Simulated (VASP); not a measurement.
# A VASP study of AgIr (SCAN + D3): structure first, properties next

Wanted: the relaxed cell of AgIr and its properties. The steps: full relaxation (SCAN + D3), second relaxation, single point with fields (SCAN + D3), band structure (SCAN + D3), density of states (SCAN + D3), electric field gradients (SCAN + D3), bands along the symmetry lines (SCAN + D3 + SOC) and vibrations at Γ (SCAN + D3). The cell is invented: it takes the structure of a Materials Project entry for AgPt (space group 166 there), with some of its atoms replaced by other elements, volume scaled by an estimate. It may not be a known or stable phase.

Method: SCAN with D3; plane waves and PAW (Ir, Ag), in VASP 6.6.1.

This is a report of a sequence of runs, with most program output left out.

## Step 1: Starting point

Before any relaxation, the start is as follows. It takes space group R-3m (No. 166, trigonal). The conventional cell has a = 2.753 Å, b = 2.753 Å, c = 14.023 Å, α = 90.00°, β = 90.00°, γ = 120.00°. Nearest to Ir lie 6 Ir at 2.75 Å and 6 Ag at 2.83 Å. Nearest to Ag lie 6 Ag at 2.75 Å and 6 Ir at 2.83 Å. It derives from AgPt. it takes the structure of a Materials Project entry for AgPt (space group 166 there), with some of its atoms replaced by other elements, volume scaled by an estimate. Farther neighbours are not listed.

## Step 2: Full relaxation (SCAN + D3)

The start need not lie at this functional's minimum. ISIF = 3 frees volume, shape and positions, and EDIFFG sets the threshold on forces and stress at which the search stops. SCAN adds the kinetic-energy density; it is numerically more delicate than r2SCAN. A dispersion term adds the long-range attraction that semilocal functionals lack. D3 makes the C6 coefficients depend on coordination; zero damping switches the term off at short range.

File INCAR:

```
SYSTEM = AgIr
PREC = Accurate
ENCUT = 400
EDIFF = 1E-06
NELM = 100
ISMEAR = 1
SIGMA = 0.2
LREAL = .FALSE.
ALGO = Normal
METAGGA = SCAN
IVDW = 11
LASPH = .TRUE.
LORBIT = 11
LWAVE = .FALSE.
LCHARG = .FALSE.
IBRION = 2
NSW = 60
ISIF = 3
EDIFFG = -0.01
```

File POSCAR:

```
AgIr
1.0
    1.3763970000      0.7946630000      4.6742470000
   -1.3763970000      0.7946630000      4.6742470000
    0.0000000000     -1.5893270000      4.6742470000
Ir Ag
1 1
Direct
    0.5000000000      0.5000000000      0.5000000000
    0.0000000000      0.0000000000      0.0000000000
```

File KPOINTS:

```
Automatic mesh
0
Gamma
9 9 9
0 0 0
```

The projector-augmented-wave data sets are Ir and Ag (PBE family, release 64).

On the command line:

```
mpirun -np 1 vasp_std
```

Run time: 14 min. Hardware: 1 MPI rank of Intel Xeon Platinum 8375C at 2.90GHz (Ice Lake), shared host; peak memory 0.24 GiB.

The k-mesh is coarse for a metal. The PAW data sets were made with PBE, which is usual practice but a small mismatch for other functionals. Dispersion corrections of this kind ignore metallic screening and tend to overbind metals. The run keeps the 12 symmetry operations of its start, so it cannot find a distortion of lower symmetry.

The steps of the relaxation:

| step | energy less that of the first step (eV) | largest force (eV/Å) | pressure (GPa) | volume (Å³) |
| --- | --- | --- | --- | --- |
| 1 | 0.0000 | 0.0000 | -6.88 | 30.68 |
| 2 | 0.0855 | 0.0000 | 21.14 | 27.83 |
| 3 | -0.0313 | 0.0000 | 1.23 | 29.65 |
| 4 | -0.0393 | 0.0000 | 0.52 | 29.84 |
| 5 | -0.0397 | 0.0000 | 0.31 | 29.91 |
| 6 | -0.0397 | 0.0000 | 0.32 | 29.90 |
| 7 | -0.0397 | 0.0000 | 0.34 | 29.90 |
| 8 | -0.0394 | 0.0000 | -0.66 | 30.02 |
| 9 | -0.0397 | 0.0000 | 0.14 | 29.92 |
| 10 | -0.0397 | 0.0000 | 0.03 | 29.94 |

| conventional cell, symmetrised | before | after | change |
| --- | --- | --- | --- |
| a (Å) | 2.753 | 2.693 | -2.2 % |
| b (Å) | 2.753 | 2.693 | -2.2 % |
| c (Å) | 14.023 | 14.297 | +2.0 % |
| volume (Å³/atom) | 15.34 | 14.97 | -2.4 % |

Final coordinates:

```cif
data_structure
_symmetry_space_group_name_H-M 'P 1'
_symmetry_Int_Tables_number 1
_cell_length_a 5.0128
_cell_length_b 5.0128
_cell_length_c 5.0128
_cell_angle_alpha 31.166
_cell_angle_beta 31.166
_cell_angle_gamma 31.166
_cell_volume 29.94
loop_
_atom_site_label
_atom_site_type_symbol
_atom_site_fract_x
_atom_site_fract_y
_atom_site_fract_z
_atom_site_occupancy
Ir1 Ir 0.50000 0.50000 0.50000 1
Ag2 Ag 0.00000 0.00000 0.00000 1
```

This step gave:

```
electrons                       : 20
bands                           : 14
irreducible k-points            : 85
symmetry operations             : 12
free energy (TOTEN)             : -102.2145 eV
energy at zero smearing         : -102.2136 eV
Fermi energy                    : 9.231 eV
pressure                        : 0.02818 GPa
metallic                        : yes
SCF cycles over all ionic steps : 89
```

It ends with forces that vanish by symmetry and a pressure of 0.03 GPa.

## Step 3: Second relaxation

The basis stayed that of the start cell while the cell moved. A rerun from the cell reached resets it; the error of the finite cutoff stays. The mesh changes with the cell too.

INCAR is that of step 2.

File POSCAR:

```
AgIr
1.0
    1.3466346820      0.7774797085      4.7655526958
   -1.3466346820      0.7774797085      4.7655526958
    0.0000000000     -1.5549604146      4.7655526990
Ir Ag
1 1
Direct
    0.5000000000      0.5000000000      0.5000000000
    0.0000000000      0.0000000000      0.0000000000
```

File KPOINTS:

```
Automatic mesh
0
Gamma
10 10 10
0 0 0
```

On the command line:

```
mpirun -np 1 vasp_std
```

The job ended after 18 min (1 MPI rank; peak memory 0.26 GiB).

Step by step:

| step | energy less that of the first step (eV) | largest force (eV/Å) | pressure (GPa) | volume (Å³) |
| --- | --- | --- | --- | --- |
| 1 | 0.0000 | 0.0000 | -0.02 | 29.94 |
| 2 | -0.0022 | 0.0000 | -0.49 | 29.93 |
| 3 | -0.0022 | 0.0000 | -0.52 | 29.93 |
| 4 | -0.0021 | 0.0000 | 1.15 | 29.71 |
| 5 | -0.0024 | 0.0000 | 0.37 | 29.81 |
| 6 | -0.0024 | 0.0000 | 0.01 | 29.86 |

| conventional cell, symmetrised | before | after | change |
| --- | --- | --- | --- |
| a (Å) | 2.693 | 2.702 | +0.3 % |
| b (Å) | 2.693 | 2.702 | +0.3 % |
| c (Å) | 14.297 | 14.164 | -0.9 % |
| volume (Å³/atom) | 14.97 | 14.93 | -0.3 % |

The relaxed structure:

```cif
data_structure
_symmetry_space_group_name_H-M 'P 1'
_symmetry_Int_Tables_number 1
_cell_length_a 4.9723
_cell_length_b 4.9723
_cell_length_c 4.9723
_cell_angle_alpha 31.535
_cell_angle_beta 31.535
_cell_angle_gamma 31.535
_cell_volume 29.86
loop_
_atom_site_label
_atom_site_type_symbol
_atom_site_fract_x
_atom_site_fract_y
_atom_site_fract_z
_atom_site_occupancy
Ir1 Ir 0.50000 0.50000 0.50000 1
Ag2 Ag 0.00000 0.00000 0.00000 1
```

Numbers from this step:

```
irreducible k-points            : 116
free energy (TOTEN)             : -102.1773 eV
energy at zero smearing         : -102.1750 eV
Fermi energy                    : 9.150 eV
pressure                        : 0.01072 GPa
SCF cycles over all ionic steps : 52
```

It ends with forces that vanish by symmetry and a pressure of 0.01 GPa.

## Step 4: Single point with fields (SCAN + D3)

A single point on the relaxed cell gives a clean self-consistent state, with density, ELF and potential written out.

Edit INCAR of step 3 so:

```diff
@@ -14,6 +14,5 @@
 LWAVE = .FALSE.
-LCHARG = .FALSE.
-IBRION = 2
-NSW = 60
-ISIF = 3
-EDIFFG = -0.01
+LCHARG = .TRUE.
+ISIF = 2
+LELF = .TRUE.
+LVHAR = .TRUE.
```

File POSCAR:

```
AgIr
1.0
    1.3511630755      0.7800941811      4.7212362963
   -1.3511630755      0.7800941811      4.7212362963
    0.0000000000     -1.5601893540      4.7212362980
Ir Ag
1 1
Direct
    0.5000000000      0.5000000000      0.5000000000
    0.0000000000      0.0000000000      0.0000000000
```

KPOINTS is that of step 3.

On the command line:

```
mpirun -np 1 vasp_std
```

Wall time 2.9 min (1 MPI rank); peak memory 0.22 GiB.

This step gave:

```
SCF cycles              : 16
free energy (TOTEN)     : -102.1768 eV
energy at zero smearing : -102.1745 eV
pressure                : 0.1057 GPa
```

Valence electrons inside each PAW sphere by angular momentum. Sphere charges, by row:

| atom | s (e) | p (e) | d (e) | tot (e) |
| --- | --- | --- | --- | --- |
| Ir1 | 0.646 | 0.558 | 6.938 | 8.142 |
| Ag2 | 0.456 | 0.425 | 9.179 | 10.06 |

Valence density in the ac plane of the conventional cell at fractional y = 0.333, with atoms of Ir and Ag within 0.2 Å of it. It is the smooth field of the valence electrons, not physical close to the nuclei.

Ten steps, logarithmic in the rise over the least value, from '0' (0.1 e/Å³) to '9' (6.2 e/Å³), each cell a mean:
```
4555544322111233
2222222222222222
3222234455666554
5433455677777766
4433345667777765
3222223445555443
3333332222222222
5566654322111234
4555554321111223
2233322100000011
3444433221111223
5555554433333344
5555554433223334
3333332222222222
3211223456666654
5322346789999986
4322245789999876
2211122345555433
3344433322222223
5555555433333344
5555554433222334
3333332211001122
3333332110000112
5666654321111234
```
Columns run along a (2.7 Å), rows up along c (14.2 Å), edges of the conventional cell, whose origin can differ from the input's. Atoms in or near the plane, at fractional coordinates: Ir at (0.67, 0.83), Ag at (0.67, 0.33).

ELF in the ac plane of the conventional cell at fractional y = 0.333, with atoms of Ir and Ag within 0.2 Å of it. It is the smooth field of the valence electrons, not physical close to the nuclei.

Ten even steps from '0' (0.01) to '9' (0.40), each cell a mean:
```
6666665544444445
5444455667777665
7777777776556677
8999986310000025
8999987421101246
6666667787777787
5555545556666555
6666666544444456
6665665443333345
5555554433333344
7777777766556667
8666678988888888
8777788888888888
7777776665555566
5444445554444555
6543466310000025
6443456421001135
5555555554444555
7777777766666677
8766678888998888
8766788888888888
6777776655445566
5555554433333344
6655666543333456
```
Columns run along a (2.7 Å), rows up along c (14.2 Å), edges of the conventional cell, whose origin can differ from the input's. Atoms in or near the plane, at fractional coordinates: Ir at (0.67, 0.83), Ag at (0.67, 0.33).

Electrostatic potential energy in the ac plane of the conventional cell at fractional y = 0.333, with atoms of Ir and Ag within 0.2 Å of it. With pseudopotentials it is smooth inside the atoms' cores, unlike the true potential.

Ten even steps from '0' (-54 eV) to '9' (3 eV), each cell a mean:
```
7655678999999998
9999999999999999
9999998765555678
7899875320000135
7899886431111245
9999999877777788
9888899999999999
6544567899999998
7655668899999998
9999999999999999
8888889999999999
6655667899999987
7666678899999988
9999999999999999
9999998765444578
6899974200000013
7999985310000125
9999999877667789
9888889999999999
7655667899999987
7666678899999988
9999999999999999
9888899999999999
6544567899999987
```
Columns run along a (2.7 Å; values clipped at the 3rd and 97th percentile), rows up along c (14.2 Å), edges of the conventional cell, whose origin can differ from the input's. Atoms in or near the plane, at fractional coordinates: Ir at (0.67, 0.83), Ag at (0.67, 0.33).

In this run the pressure is 0.11 GPa, small enough to go on.

## Step 5: Band structure (SCAN + D3)

Levels along the symmetry lines show where the bands peak and cross; KPOINTS_OPT computes them in the converged potential.

Edit INCAR of step 4 so:

```diff
@@ -14,5 +14,2 @@
 LWAVE = .FALSE.
-LCHARG = .TRUE.
-ISIF = 2
-LELF = .TRUE.
-LVHAR = .TRUE.
+LCHARG = .FALSE.
```

POSCAR is that of step 4.

KPOINTS is that of step 4.

File KPOINTS_OPT:

```
Line mode
16
Line-mode
Reciprocal
  0.00000000   0.00000000   0.00000000 GAMMA
  0.50000000   0.00000000   0.00000000 L

  0.50000000   0.00000000   0.00000000 L
  0.50000000   0.18486752  -0.18486752 B1

  0.81513248   0.50000000   0.18486752 B
  0.50000000   0.50000000   0.50000000 Z

  0.50000000   0.50000000   0.50000000 Z
  0.00000000   0.00000000   0.00000000 GAMMA

  0.00000000   0.00000000   0.00000000 GAMMA
  0.34243376   0.00000000  -0.34243376 X

  0.65756624   0.34243376   0.00000000 Q
  0.50000000   0.50000000   0.00000000 F

  0.50000000   0.50000000   0.00000000 F
  0.65756624   0.65756624   0.18486752 P1

  0.65756624   0.65756624   0.18486752 P1
  0.50000000   0.50000000   0.50000000 Z

  0.50000000   0.00000000   0.00000000 L
  0.81513248   0.34243376   0.34243376 P
```

On the command line:

```
mpirun -np 1 vasp_std
```

The job ended after 4.3 min (1 MPI rank; peak memory 0.23 GiB).

Spin-orbit coupling is off here; with elements this heavy it splits and shifts levels by tenths of an eV or more.

The electronic bands at the labelled points (eV, zero at the Fermi level; # counts the bands kept):

| point | #7 | #8 | #9 | #10 | #11 | #12 |
| --- | --- | --- | --- | --- | --- | --- |
| Γ | -3.94 | -2.34 | -2.34 | -0.81 | 0.50 | 0.50 |
| 0.47 of the way | -3.89 | -3.10 | -2.67 | -0.78 | -0.07 | 3.60 |
| L | -2.73 | -2.58 | -0.83 | 1.89 | 2.22 | 4.47 |
| 0.47 of the way | -3.25 | -1.39 | -1.32 | -0.60 | 4.46 | 4.81 |
| B1 | -2.86 | -2.35 | -1.74 | -0.18 | 5.52 | 5.59 |
| jump to B | -2.86 | -2.35 | -1.74 | -0.18 | 5.52 | 5.59 |
| 0.47 of the way | -3.59 | -2.98 | -1.44 | -0.10 | 0.43 | 0.52 |
| Z | -3.55 | -3.55 | -2.71 | -2.71 | 0.19 | 0.19 |
| 0.53 of the way | -3.79 | -2.48 | -2.48 | -2.34 | 0.36 | 0.36 |
| Γ | -3.94 | -2.34 | -2.34 | -0.81 | 0.50 | 0.50 |
| 0.53 of the way | -3.26 | -3.05 | -2.94 | -0.53 | 1.04 | 5.77 |
| X | -2.80 | -2.34 | -1.78 | -0.26 | 5.43 | 5.66 |
| jump to Q | -2.80 | -2.34 | -1.78 | -0.26 | 5.43 | 5.66 |
| 0.47 of the way | -1.78 | -1.52 | -1.12 | 0.12 | 2.95 | 5.42 |
| F | -1.73 | -0.06 | -0.05 | 0.26 | 2.05 | 2.23 |
| 0.47 of the way | -1.95 | -0.30 | -0.10 | 0.56 | 2.07 | 2.21 |
| P1 | -2.50 | -0.86 | -0.25 | 1.06 | 2.17 | 2.22 |
| 0.47 of the way | -3.90 | -3.21 | -1.49 | -0.67 | -0.04 | 0.28 |
| Z | -3.55 | -3.55 | -2.71 | -2.71 | 0.19 | 0.19 |
| jump to L | -2.73 | -2.58 | -0.83 | 1.89 | 2.22 | 4.47 |
| 0.47 of the way | -2.59 | -2.23 | -0.65 | 1.72 | 2.21 | 3.80 |
| P | -2.50 | -0.86 | -0.25 | 1.06 | 2.17 | 2.22 |

Of the projections kept (Ir, Ag), the largest for each band there; the rest of the weight can lie on other orbitals:

| point | #7 | #8 | #9 | #10 | #11 | #12 |
| --- | --- | --- | --- | --- | --- | --- |
| Γ | Ag 0.77 | Ir 0.80 | Ir 0.80 | Ir 0.53 | Ir 0.94 | Ir 0.94 |
| L | Ir 0.83 | Ag 1.00 | Ir 0.99 | Ir 0.51 | Ir 1.00 | Ir 0.62 |
| B1 | Ir 0.71 | Ir 0.80 | Ag 0.53 | Ir 0.76 | Ag 0.76 | Ir 0.74 |
| B | Ir 0.71 | Ir 0.80 | Ag 0.53 | Ir 0.76 | Ag 0.76 | Ir 0.74 |
| Z | Ag 1.00 | Ag 1.00 | Ir 1.00 | Ir 1.00 | Ir 1.00 | Ir 1.00 |
| Γ | Ag 0.77 | Ir 0.80 | Ir 0.80 | Ir 0.53 | Ir 0.94 | Ir 0.94 |

There is no gap at this level.

## Step 6: Density of states (SCAN + D3)

Here the states are counted by energy and projected on the atoms. The mesh is finer than in the run before.

Edit INCAR of step 5 so:

```diff
@@ -5,3 +5,3 @@
 NELM = 100
-ISMEAR = 1
+ISMEAR = -5
 SIGMA = 0.2
@@ -15 +15,2 @@
 LCHARG = .FALSE.
+NEDOS = 2001
```

POSCAR is that of step 5.

File KPOINTS:

```
Automatic mesh
0
Gamma
14 14 14
0 0 0
```

On the command line:

```
mpirun -np 1 vasp_std
```

Wall time 5.3 min (1 MPI rank); peak memory 0.27 GiB.

With tetrahedra the forces and stress of a metal are not exact derivatives of the energy.

This step gave:

| Property | Result |
| --- | --- |
| SCF cycles | 14 |
| irreducible k-points | 288 |
| free energy (TOTEN) | -102.2318 eV |
| Fermi energy | 9.194 eV |
| pressure | -0.1189 GPa |
| DOS at the Fermi level | 2.352 states/eV/cell |

The density of states has structure finer than the step of the table below, so its rows give means over 0.5 eV, whole bins alone (the curve runs from -12.0 to 7.9 eV). Peaks (eV: height): total -6.03: 4.30, -5.27: 4.22, -4.76: 4.58, -4.32: 5.97, -4.11: 4.99, -3.80: 3.46, -3.26: 3.45; Ir d -4.32: 1.33, -4.11: 1.29, -3.26: 1.63, -2.95: 1.33, -1.71: 1.49, -0.50: 2.32, 0.13: 1.91; Ag d -6.03: 2.69, -5.27: 2.55, -4.76: 2.78, -4.32: 3.91, -3.80: 2.36, -3.26: 1.32.

States under -12.0 eV and over 7.9 eV are left out. The density of states by energy, zero at the Fermi level; means over each step; values in states/eV/cell:

| energy (eV) | total | Ir d | Ag d |
| --- | --- | --- | --- |
| -10.5 | 0 | 0 | 0 |
| -10.0 | 0.0366 | 0.00112 | 4.0e-4 |
| -9.5 | 0.116 | 0.00437 | 0.00151 |
| -9.0 | 0.188 | 0.0101 | 0.00346 |
| -8.5 | 0.220 | 0.0121 | 0.00787 |
| -8.0 | 0.267 | 0.0176 | 0.0182 |
| -7.5 | 0.575 | 0.0912 | 0.124 |
| -7.0 | 2.09 | 0.330 | 1.01 |
| -6.5 | 3.31 | 0.631 | 1.90 |
| -6.0 | 3.26 | 0.701 | 1.95 |
| -5.5 | 2.52 | 0.473 | 1.60 |
| -5.0 | 3.69 | 0.812 | 2.28 |
| -4.5 | 4.29 | 1.04 | 2.65 |
| -4.0 | 3.42 | 0.775 | 2.23 |
| -3.5 | 2.45 | 0.969 | 1.13 |
| -3.0 | 2.63 | 1.15 | 1.05 |
| -2.5 | 1.91 | 0.908 | 0.666 |
| -2.0 | 2.23 | 1.21 | 0.637 |
| -1.5 | 1.93 | 1.19 | 0.419 |
| -1.0 | 1.56 | 1.07 | 0.248 |
| -0.5 | 2.20 | 1.63 | 0.303 |
| 0.0 | 2.13 | 1.67 | 0.237 |
| 0.5 | 0.913 | 0.662 | 0.0796 |
| 1.0 | 0.653 | 0.419 | 0.0565 |
| 1.5 | 0.635 | 0.397 | 0.0488 |
| 2.0 | 0.723 | 0.430 | 0.0519 |
| 2.5 | 0.671 | 0.356 | 0.0531 |
| 3.0 | 0.576 | 0.249 | 0.0523 |
| 3.5 | 0.528 | 0.200 | 0.0509 |
| 4.0 | 0.514 | 0.172 | 0.0507 |
| 4.5 | 0.471 | 0.136 | 0.0454 |
| 5.0 | 0.409 | 0.108 | 0.0381 |
| 5.5 | 0.468 | 0.111 | 0.0493 |
| 6.0 | 0.486 | 0.0959 | 0.0530 |
| 6.5 | 0.348 | 0.0600 | 0.0384 |
| 7.0 | 0.747 | 0.144 | 0.0817 |
| 7.5 | 0.658 | 0.109 | 0.0711 |

The finer mesh and the other smearing move the Fermi level by +0.04 eV from the 10×10×10 run, a small shift, which tests the Fermi level alone. Of the states within 0.3 eV of the Fermi level, the largest shares in the PAW spheres are Ir d 78 % and Ag d 11 %. The rest lies in smaller channels or between the spheres.

## Step 7: Electric field gradients (SCAN + D3)

Field gradients probe how far the charge around each nucleus departs from cubic symmetry; LASPH keeps the non-spherical terms inside the spheres.

Edit INCAR of step 6 so:

```diff
@@ -3,5 +3,5 @@
 ENCUT = 400
-EDIFF = 1E-06
+EDIFF = 1E-07
 NELM = 100
-ISMEAR = -5
+ISMEAR = 1
 SIGMA = 0.2
@@ -15,2 +15,2 @@
 LCHARG = .FALSE.
-NEDOS = 2001
+LEFG = .TRUE.
```

POSCAR is that of step 6.

File KPOINTS:

```
Automatic mesh
0
Gamma
10 10 10
0 0 0
```

On the command line:

```
mpirun -np 1 vasp_std
```

Run time: 2.8 min. Hardware: 1 MPI rank; peak memory 0.22 GiB.

This step gave:

| Property | Result |
| --- | --- |
| SCF cycles | 18 |
| irreducible k-points | 116 |
| free energy (TOTEN) | -102.1768 eV |
| Fermi energy | 9.150 eV |
| pressure | 0.1107 GPa |

Electric field gradients, by row:

| atom | Vxx (V/Å²) | Vyy (V/Å²) | Vzz (V/Å²) | asymmetry |
| --- | --- | --- | --- | --- |
| Ir1 | -107.9 | -107.9 | 215.7 | 0 |
| Ag2 | 11.25 | 11.25 | -22.49 | 0 |

The largest gradient, 215.75 V/Å², sits on Ir1; times the quadrupole moment of a nucleus that has one, it gives the coupling that NMR and NQR see.

## Step 8: Bands along the symmetry lines (SCAN + D3 + SOC)

This step: SCAN with D3, spin-orbit coupling; plane waves and PAW (Ir, Ag); invented cell (VASP 6.6.1).

Levels along the symmetry lines show where the bands peak and cross; KPOINTS_OPT computes them in the converged potential. Spin-orbit coupling needs spinors and the noncollinear program, where each band holds one electron.

File INCAR:

```
SYSTEM = AgIr
PREC = Accurate
ENCUT = 400
EDIFF = 1E-06
NELM = 100
ISMEAR = 1
SIGMA = 0.2
LREAL = .FALSE.
ALGO = Normal
METAGGA = SCAN
IVDW = 11
LASPH = .TRUE.
LNONCOLLINEAR = .TRUE.
MAGMOM = 0 0 0 0 0 0
NBANDS = 32
GGA_COMPAT = .FALSE.
LSORBIT = .TRUE.
LMAXMIX = 4
LORBIT = 11
LWAVE = .FALSE.
LCHARG = .FALSE.
```

POSCAR is that of step 7.

File KPOINTS:

```
Automatic mesh
0
Gamma
8 8 8
0 0 0
```

KPOINTS_OPT is that of step 5.

On the command line:

```
mpirun -np 1 vasp_ncl
```

Run time: 21 min. Hardware: 1 MPI rank.

The run was cut off at its time limit.

The self-consistent loop had finished, and the limit fell in the path of KPOINTS_OPT; fewer path points or more time would be the way on.

## Step 9: Vibrations at Γ (SCAN + D3)

This step: SCAN with D3; plane waves and PAW (Ir, Ag); invented cell (VASP 6.6.1).

Zone-centre modes test whether the atoms sit at a minimum within this cell. IBRION = 6 takes the force constants from differences of forces between displaced cells, so the forces must be tight.

File INCAR:

```
SYSTEM = AgIr
PREC = Accurate
ENCUT = 400
EDIFF = 1E-08
NELM = 100
ISMEAR = 1
SIGMA = 0.2
LREAL = .FALSE.
ALGO = Normal
METAGGA = SCAN
IVDW = 11
LASPH = .TRUE.
LORBIT = 11
LWAVE = .FALSE.
LCHARG = .FALSE.
IBRION = 6
NFREE = 2
POTIM = 0.015
ISIF = 2
NSW = 1
```

POSCAR is that of step 8.

File KPOINTS:

```
Automatic mesh
0
Gamma
10 10 10
0 0 0
```

On the command line:

```
mpirun -np 1 vasp_std
```

Run time: 16 min. Hardware: 1 MPI rank.

The run was stopped at its time limit, by a STOPCAR file.

More ranks or a longer limit would be the way on.

## Step 10: Outcome

| Quantity | Value |
| --- | --- |
| relaxed volume | 14.93 Å³/atom |
| relaxed conventional cell a, b, c | 2.702, 2.702, 14.164 Å; angles 90.0, 90.0, 120.0° |
| space group after relaxing, within 0.02 Å | R-3m (No. 166) |
| band gap | none, a metal |
| DOS at the Fermi level | 2.35 states/eV/cell |
| largest field gradient Vzz | 215.75 V/Å² on Ir1 |

In words: With SCAN + D3, AgIr relaxes to 14.93 Å³/atom in space group R-3m (held by the symmetry of the run) and comes out as a metal. Not obtained: bands along the symmetry lines (SCAN + D3 + SOC), because the run hit its time limit. Not obtained: vibrations at Γ (SCAN + D3), because the run hit its time limit. Band structure (SCAN + D3): Of the bands kept, 2 cross the Fermi level on this path. Spin-orbit coupling is left out, and with elements this heavy it would split and shift bands near the Fermi level. No search among competing phases was made. All values are for a static lattice at zero temperature.

[Lines on the potential files, build, host, timing and source positions are cut from VASP's logs without a mark.]

[Logs are printed without paths, hosts, clocks, repeated set-up lines and the standing remarks that a program may print on its own settings, such as how far it seeks lower states.]

[Hosts, paths, dates, database ids (printed as entryN), source tags and the programs' standing remarks are cut or masked in the printed files.]

[A measured line is paired with the nearest computed mode of its activity, which favours agreement.]

[In band tables of VASP the shares of atoms and orbitals are scaled to a sum of 1 inside the atoms' spheres.]
